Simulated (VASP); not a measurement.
# W3N4 (Pm-3m) in VASP: further runs

The runs below take W3N4 through single point, relaxation of cell and atoms, with PBE.

Everything below comes from runs of VASP 6.6.1. Logs are shortened: lines on timing, memory, paths and dates and some standing lists are left out, and cuts for length are marked.

## 1. The cell of the first run

The structure is cubic, space group Pm-3m (No. 221). Conventional cell: a = 4.132 Å, b = 4.132 Å, c = 4.132 Å, α = 90.00°, β = 90.00°, γ = 90.00°. Within 2.7 Å of W (site symmetry 4/mmm) lie 6 N at 2.07 Å. N (site symmetry m-3m) has 6 W at 2.07 Å within 2.7 Å. N (site symmetry 4/mmm) has 4 W at 2.07 Å within 2.7 Å.

## 2. Single point, PBE (equal strain along all axes, cell held: -2.0 %)

File INCAR:

```
PREC = Accurate ; ENCUT = 910
EDIFF = 1E-6 ; ISMEAR = 0
SIGMA = 0.1 ; LREAL = False
LASPH = True ; NELM = 120
ALGO = Normal ; ISIF = 2
LWAVE = False ; LCHARG = True
GGA = PE ; LELF = True
LVHAR = True ; NBANDS = 40
GGA_COMPAT = False
```

File KPOINTS:

```
regular mesh
0
Gamma
  8 8 8
```

File POSCAR:

```
W3N4
1.0
    4.1318140027      0.0000000000      0.0000000000
    0.0000000000      4.1318140027      0.0000000000
    0.0000000000      0.0000000000      4.1318140027
W N
3 4
Direct
    0.5000000000      0.5000000000      0.0000000000
    0.0000000000      0.5000000000      0.5000000000
    0.5000000000      0.0000000000      0.5000000000
    0.5000000000      0.5000000000      0.5000000000
    0.5000000000      0.0000000000      0.0000000000
    0.0000000000      0.5000000000      0.0000000000
    0.0000000000      0.0000000000      0.5000000000
```

Potentials or basis: VASP PAW PBE potentials, release 64 (W_sv, N_h).

Command:

```
cat potpaw_PBE.64/W_sv/POTCAR potpaw_PBE.64/N_h/POTCAR > POTCAR
mpirun -np 1 vasp_std > vasp.out
```

OUTCAR:

```text
PREC = Accurate
   ENCUT = 910
   EDIFF = 1E-6
   ISMEAR = 0
   LREAL = False
   LASPH = True
   NELM = 120
   ISIF = 2
   GGA = PE

 ion  position               nearest neighbor table
   1  0.500  0.500  0.000-   4 2.07   5 2.07   6 2.07   4 2.07   5 2.07   6 2.07   3 2.92   3 2.92
                             3 2.92   2 2.92   3 2.92   2 2.92   2 2.92   2 2.92
   2  0.000  0.500  0.500-   4 2.07   6 2.07   7 2.07   6 2.07   7 2.07   4 2.07   3 2.92   3 2.92
                             1 2.92   1 2.92   3 2.92   1 2.92   1 2.92   3 2.92
   3  0.500  0.000  0.500-   4 2.07   5 2.07   7 2.07   5 2.07   4 2.07   7 2.07   2 2.92   1 2.92
                             2 2.92   1 2.92   1 2.92   2 2.92   1 2.92   2 2.92
   4  0.500  0.500  0.500-   1 2.07   2 2.07   3 2.07   1 2.07   3 2.07   2 2.07
   5  0.500  0.000  0.000-   1 2.07   3 2.07   3 2.07   1 2.07
   6  0.000  0.500  0.000-   1 2.07   2 2.07   2 2.07   1 2.07
   7  0.000  0.000  0.500-   2 2.07   3 2.07   2 2.07   3 2.07

  LATTYP: Found a simple cubic cell.
 ALAT       =     4.1318140027

  Lattice vectors:

 A1 = (   4.1318140027,   0.0000000000,   0.0000000000)
 A2 = (   0.0000000000,   4.1318140027,   0.0000000000)
 A3 = (   0.0000000000,   0.0000000000,   4.1318140027)

Analysis of symmetry for initial positions (statically):
=====================================================================
 Subroutine PRICEL returns:
 Original cell was already a primitive cell.

 Routine SETGRP: Setting up the symmetry group for a
 simple cubic supercell.

 Subroutine GETGRP returns: Found 48 space group operations
 (whereof 48 operations were pure point group operations)
 out of a pool of 48 trial point group operations.

The static configuration has the point symmetry O_h .

Analysis of symmetry for dynamics (positions and initial velocities):
=====================================================================
 Subroutine PRICEL returns:
 Original cell was already a primitive cell.

 Routine SETGRP: Setting up the symmetry group for a
 simple cubic supercell.

 Subroutine GETGRP returns: Found 48 space group operations
 (whereof 48 operations were pure point group operations)
 out of a pool of 48 trial point group operations.

The dynamic configuration has the point symmetry O_h .

 Subroutine INISYM returns: Found 48 space group operations
 (whereof 48 operations are pure point group operations),
 and found     1 'primitive' translations

----------------------------------------------------------------------------------------

                                     Primitive cell

[... 108 lines left out ...]
   POTIM  = 0.5000    time-step for ionic-motion
   TEBEG  =    0.0;   TEEND  =   0.0 temperature during run
   PSTRESS=    0.0 pullay stress
   NELECT =      62.0000    total number of electrons
   NUPDOWN=      -1.0000    fix difference up-down
   EMIN   =  10.00;   EMAX   =-10.00  energy-range for DOS
   EFERMI =   0.00;   METHOD = LEGACY
   ISMEAR =     0;   SIGMA  =   0.10  broadening in eV -4-tet -1-fermi 0-gaus
   EFERMI_NEDOS =   21; number of points for ismear=-14 and -15
   IALGO  =     38    algorithm
   IMIX   =      4    mixing-type and parameters
     AMIX     =   0.40;   BMIX     =  1.00
     AMIX_MAG =   1.60;   BMIX_MAG =  1.00
  volume/ion in A,a.u.               =      10.08        68.00
  Fermi-wavevector in a.u.,A,eV,Ry     =   1.568187  2.963445 33.459607  2.459212
  Thomas-Fermi vector in A             =   2.670256
   LORBIT       =      0    0 simple, 1 ext, 2 COOP (PROOUT), +10 PAW based schemes
   GGA     = PE    functional components
   LHFCALC =     F    Hartree Fock is set to
   AEXX    =    0.0000 exact exchange contribution
   IVDW    =     0    specifies the selected vdW correction
   LEPSILON=     F    determine dielectric tensor
   LRPA    =     F    only Hartree local field effects (RPA)
 non-spin polarized calculation
 Gauss-broadening in eV      SIGMA  =   0.10
  energy-cutoff  :      910.00
  volume of cell :       70.54
 maximum number of plane-waves:      4436
 NGX is ok and might be reduce to    42
   NGX = 21   NGY = 21   NGZ = 21

 number of electron      62.0000000 magnetization

 Free energy of the ion-electron system (eV)
  ---------------------------------------------------
  ext. energy  EPLUGINS =         0.00000000
  ---------------------------------------------------
  free energy    TOTEN  =       -72.22995972 eV

  energy without entropy =      -72.20235159  energy(sigma->0) =      -72.21615565

 E-fermi :  11.9234     XC(G=0): -13.3570

 val. band max:       11.9148144311   @ k =   0.5000   0.0000   0.0000
 cond. band min:      11.9330820489   @ k =   0.5000   0.1250   0.1250
 fundamental gap:      0.0182676178
 Fermi energy:        11.9233753607

 k-point     1 :       0.0000    0.0000    0.0000
  band No.  band energies     occupation
      1     -63.8778      2.00000
      2     -63.7920      2.00000
      3     -63.7920      2.00000
      4     -28.5994      2.00000
      5     -28.5994      2.00000
      6     -28.5994      2.00000
[... 1021 lines left out ...]
     39      16.4441      0.00000
     40      16.6052      0.00000

 [... further k-points ...]

------------------------ aborting loop because EDIFF is reached ----------------------------------------

  FORCE on cell =-STRESS in cart. coord.  units (eV):
  Direction    XX          YY          ZZ          XY          YZ          ZX
  --------------------------------------------------------------------------------------
  -------------------------------------------------------------------------------------
  Total       11.2684111     11.2684111     11.2684111     -0.0000000     -0.0000000      0.0000000
  in kB      255.9475493    255.9475493    255.9475493     -0.0000000     -0.0000000      0.0000000
  external PRESSURE =     255.9475493 kB  Pullay stress =       0.0000000 kB

 VOLUME and BASIS-vectors are now :
 -----------------------------------------------------------------------------
  energy-cutoff  :      910.00
  volume of cell :       70.54
      direct lattice vectors                 reciprocal lattice vectors
     4.131814003  0.000000000  0.000000000     0.242024447  0.000000000  0.000000000
     0.000000000  4.131814003  0.000000000     0.000000000  0.242024447  0.000000000
     0.000000000  0.000000000  4.131814003     0.000000000  0.000000000  0.242024447

 POSITION                                       TOTAL-FORCE (eV/Angst)
 -----------------------------------------------------------------------------------
      2.06591      2.06591      0.00000         0.000000      0.000000      0.000000
      0.00000      2.06591      2.06591         0.000000      0.000000      0.000000
      2.06591      0.00000      2.06591         0.000000      0.000000      0.000000
      2.06591      2.06591      2.06591         0.000000      0.000000      0.000000
      2.06591      0.00000      0.00000         0.000000      0.000000      0.000000
      0.00000      2.06591      0.00000         0.000000      0.000000      0.000000
      0.00000      0.00000      2.06591         0.000000      0.000000      0.000000
 -----------------------------------------------------------------------------------
    total drift:                                0.000000     -0.000000     -0.000000

  FREE ENERGIE OF THE ION-ELECTRON SYSTEM (eV)
  ---------------------------------------------------
  free  energy   TOTEN  =       -72.2299597234 eV

  energy  without entropy=      -72.2023515852  energy(sigma->0) =      -72.21615565
```

OSZICAR:

```text
N       E                     dE             d eps       ncg     rms          rms(c)
DAV:   1     0.964461666527E+03    0.96446E+03   -0.48430E+04  2808   0.264E+03
DAV:   2     0.220049623526E+02   -0.94246E+03   -0.90888E+03  2920   0.707E+02
DAV:   3    -0.800561121613E+02   -0.10206E+03   -0.97100E+02  3504   0.190E+02
DAV:   4    -0.846966010813E+02   -0.46405E+01   -0.44708E+01  3368   0.371E+01
DAV:   5    -0.848064216856E+02   -0.10982E+00   -0.10951E+00  3336   0.556E+00    0.643E+01
DAV:   6    -0.729614483797E+02    0.11845E+02   -0.68207E+01  3552   0.438E+01    0.207E+01
DAV:   7    -0.724238748604E+02    0.53757E+00   -0.64180E+00  3408   0.128E+01    0.163E+01
DAV:   8    -0.722441356967E+02    0.17974E+00   -0.89669E-01  3432   0.617E+00    0.172E+00
DAV:   9    -0.722313364012E+02    0.12799E-01   -0.77483E-02  3304   0.172E+00    0.636E-01
DAV:  10    -0.722299696000E+02    0.13668E-02   -0.16516E-02  3432   0.710E-01    0.170E-01
DAV:  11    -0.722298675140E+02    0.10209E-03   -0.15876E-03  3400   0.261E-01    0.112E-01
DAV:  12    -0.722299523242E+02   -0.84810E-04   -0.38170E-04  3224   0.123E-01    0.344E-02
DAV:  13    -0.722299626638E+02   -0.10340E-04   -0.78602E-05  3312   0.678E-02    0.471E-02
DAV:  14    -0.722299593102E+02    0.33536E-05   -0.17783E-05  3200   0.280E-02    0.417E-03
DAV:  15    -0.722299597234E+02   -0.41318E-06   -0.29563E-06  2840   0.847E-03
   1 F= -.72229960E+02 E0= -.72216156E+02  d E =-.276081E-01
```

It took 4.6 min on 1 thread of Intel Xeon Platinum 8488C (Sapphire Rapids), shared host; peak memory 0.35 GiB.

Results:

```yaml
Free_energy: -72.2300 eV
Pressure: 25.6 GPa
Band_gap_on_the_k_mesh: zero (bands 31 and 32 overlap by 2.54 eV)
```

Caveat: the cell differs from its parent crystal (equal strain along all axes, cell held: -2.0 %); the cutoff is under 1.25 times the usual one of these potentials, so pressure, stress and relaxed cells hold a basis-set (Pulay) error; the cell stands under pressure; spin-orbit coupling is left out, which moves the levels of the heavy elements.

## 3. Single point, PBE (equal strain along all axes, cell held: +1.0 %)

File INCAR:

```
SYSTEM = W3N4
  PREC = Accurate
  ENCUT = 910
  EDIFF = 1E-6
  ISMEAR = 0
  SIGMA = 0.1
  LREAL = .FALSE.
  LASPH = .TRUE.
  NELM = 120
  ALGO = Normal
  ISIF = 2
  LWAVE = .FALSE.
  LCHARG = .TRUE.
  GGA = PE
  LELF = .TRUE.
  LVHAR = .TRUE.
  NBANDS = 40
  GGA_COMPAT = .FALSE.
```

File KPOINTS:

```
Automatic mesh
0
G
  8 8 8
  0 0 0
```

POSCAR, as its differences from that of step 2:

```diff
@@ -2,5 +2,5 @@
 1.0
-    4.1318140027      0.0000000000      0.0000000000
-    0.0000000000      4.1318140027      0.0000000000
-    0.0000000000      0.0000000000      4.1318140027
+    4.2582981048      0.0000000000      0.0000000000
+    0.0000000000      4.2582981048      0.0000000000
+    0.0000000000      0.0000000000      4.2582981048
 W N
```

Potentials or basis: VASP PAW PBE potentials, release 64 (W_sv, N_h).

Command:

```
cat potpaw_PBE.64/W_sv/POTCAR potpaw_PBE.64/N_h/POTCAR > POTCAR
mpirun -np 1 vasp_std > vasp.out
```

It took 2.6 min on 1 thread of Intel Xeon Platinum 8488C (Sapphire Rapids), shared host; peak memory 0.36 GiB.

It converged, with:

| Item | Value |
| --- | --- |
| Free energy | -72.5381 eV |
| Pressure | -8.6 GPa |
| Band gap on the k mesh | zero (bands 31 and 32 overlap by 2.14 eV) |

Levels at points of the mesh, in eV from the Fermi level:
```
           k point  band 29  band 30  band 31  band 32  band 33  band 34
(0.00, 0.00, 0.00)    -1.96    -1.96    -1.96    -0.78    -0.78    -0.78
(0.50, 0.00, 0.00)    -3.11    -1.52    -0.05    -0.03    -0.03     0.20
(0.50, 0.50, 0.00)    -0.52     0.28     0.33     0.48     0.48     1.12
(0.50, 0.50, 0.50)     0.99     0.99     0.99     1.50     1.50     1.50
```

Caveat: the cell differs from its parent crystal (equal strain along all axes, cell held: +1.0 %); the cutoff is under 1.25 times the usual one of these potentials, so pressure, stress and relaxed cells hold a basis-set (Pulay) error; the cell stands under tension; spin-orbit coupling is left out, which moves the levels of the heavy elements.

## 4. Relaxation of cell and atoms, PBE

This run uses another cell than the first one, of 10.72 Å³/atom.

File INCAR:

```
  PREC = Accurate
  ENCUT = 600
  EDIFF = 1E-6
  ISMEAR = 0
  SIGMA = 0.1
  LREAL = False
  LASPH = True
  NELM = 60
  ALGO = Normal
  ISIF = 3
  LWAVE = False
  LCHARG = False
  GGA = PE
  IBRION = 2
  NSW = 100
  EDIFFG = -0.005
```

File KPOINTS:

```
regular mesh
0
Gamma
  8 8 8
```

POSCAR, as its differences from that of step 3:

```diff
@@ -2,5 +2,5 @@
 1.0
-    4.2582981048      0.0000000000      0.0000000000
-    0.0000000000      4.2582981048      0.0000000000
-    0.0000000000      0.0000000000      4.2582981048
+    4.2173853698      0.0000000000      0.0000000000
+    0.0000000000      4.2173853698      0.0000000000
+    0.0000000000      0.0000000000      4.2173853698
 W N
```

Potentials or basis: VASP PAW PBE potentials, release 64 (W_sv, N).

Command:

```
cat potpaw_PBE.64/W_sv/POTCAR potpaw_PBE.64/N/POTCAR > POTCAR
mpirun -np 1 vasp_std > vasp.out
```

Run time: 5.5 min. Hardware: 1 thread of Intel Xeon 8259CL, shared host; peak memory 0.27 GiB.

It converged, with:

```
Free energy                           : -72.5621 eV
Relaxed volume                        : 10.74 Å³/atom
Relaxed cell                          : a = 4.221 Å, b = 4.221 Å, c = 4.221 Å, α = 90.00°, β = 90.00°, γ = 90.00°
Space group after relaxing (to 0.1 Å) : Pm-3m (No. 221)
Energy gained by relaxing             : 0.1 meV/atom
Ionic steps                           : 3
Pressure after relaxing               : 0.0 GPa
Band gap on the k mesh                : zero (bands 31 and 32 overlap by 2.25 eV)
```

The path:
```tsv
step	energy change (eV)	largest force (eV/Å)	pressure (GPa)	volume (Å³)
1	0.0000	0.0000	0.90	75.01
2	0.0025	0.0000	-2.07	75.66
3	-0.0005	0.0000	0.00	75.20
```

Final structure:
```yaml
crystal:
  lattice:
    - [4.22100, 0.00000, 0.00000]
    - [0.00000, 4.22100, 0.00000]
    - [0.00000, 0.00000, 4.22100]
  atoms:
    - { symbol: W, position: [0.50000, 0.50000, 0.00000] }
    - { symbol: W, position: [0.00000, 0.50000, 0.50000] }
    - { symbol: W, position: [0.50000, 0.00000, 0.50000] }
    - { symbol: N, position: [0.50000, 0.50000, 0.50000] }
    - { symbol: N, position: [0.50000, 0.00000, 0.00000] }
    - { symbol: N, position: [0.00000, 0.50000, 0.00000] }
    - { symbol: N, position: [0.00000, 0.00000, 0.50000] }
```

Levels at points of the mesh, in eV from the Fermi level:
| k point | band 28 | band 29 | band 30 | band 31 | band 32 | band 33 | band 34 | band 35 |
| --- | --- | --- | --- | --- | --- | --- | --- | --- |
| (0.00, 0.00, 0.00) | -3.40 | -2.05 | -2.05 | -2.05 | -0.81 | -0.81 | -0.81 | -0.31 |
| (0.50, 0.00, 0.00) | -3.57 | -3.24 | -1.60 | -0.04 | -0.03 | -0.03 | 0.19 | 0.19 |
| (0.50, 0.50, 0.00) | -1.44 | -0.54 | 0.30 | 0.33 | 0.49 | 0.49 | 1.18 | 1.18 |
| (0.50, 0.50, 0.50) | -2.74 | 1.05 | 1.05 | 1.05 | 1.58 | 1.58 | 1.58 | 2.50 |

Caveat: spin-orbit coupling is left out, which moves the levels of the heavy elements.

(Part 1 of 2 ends here.)
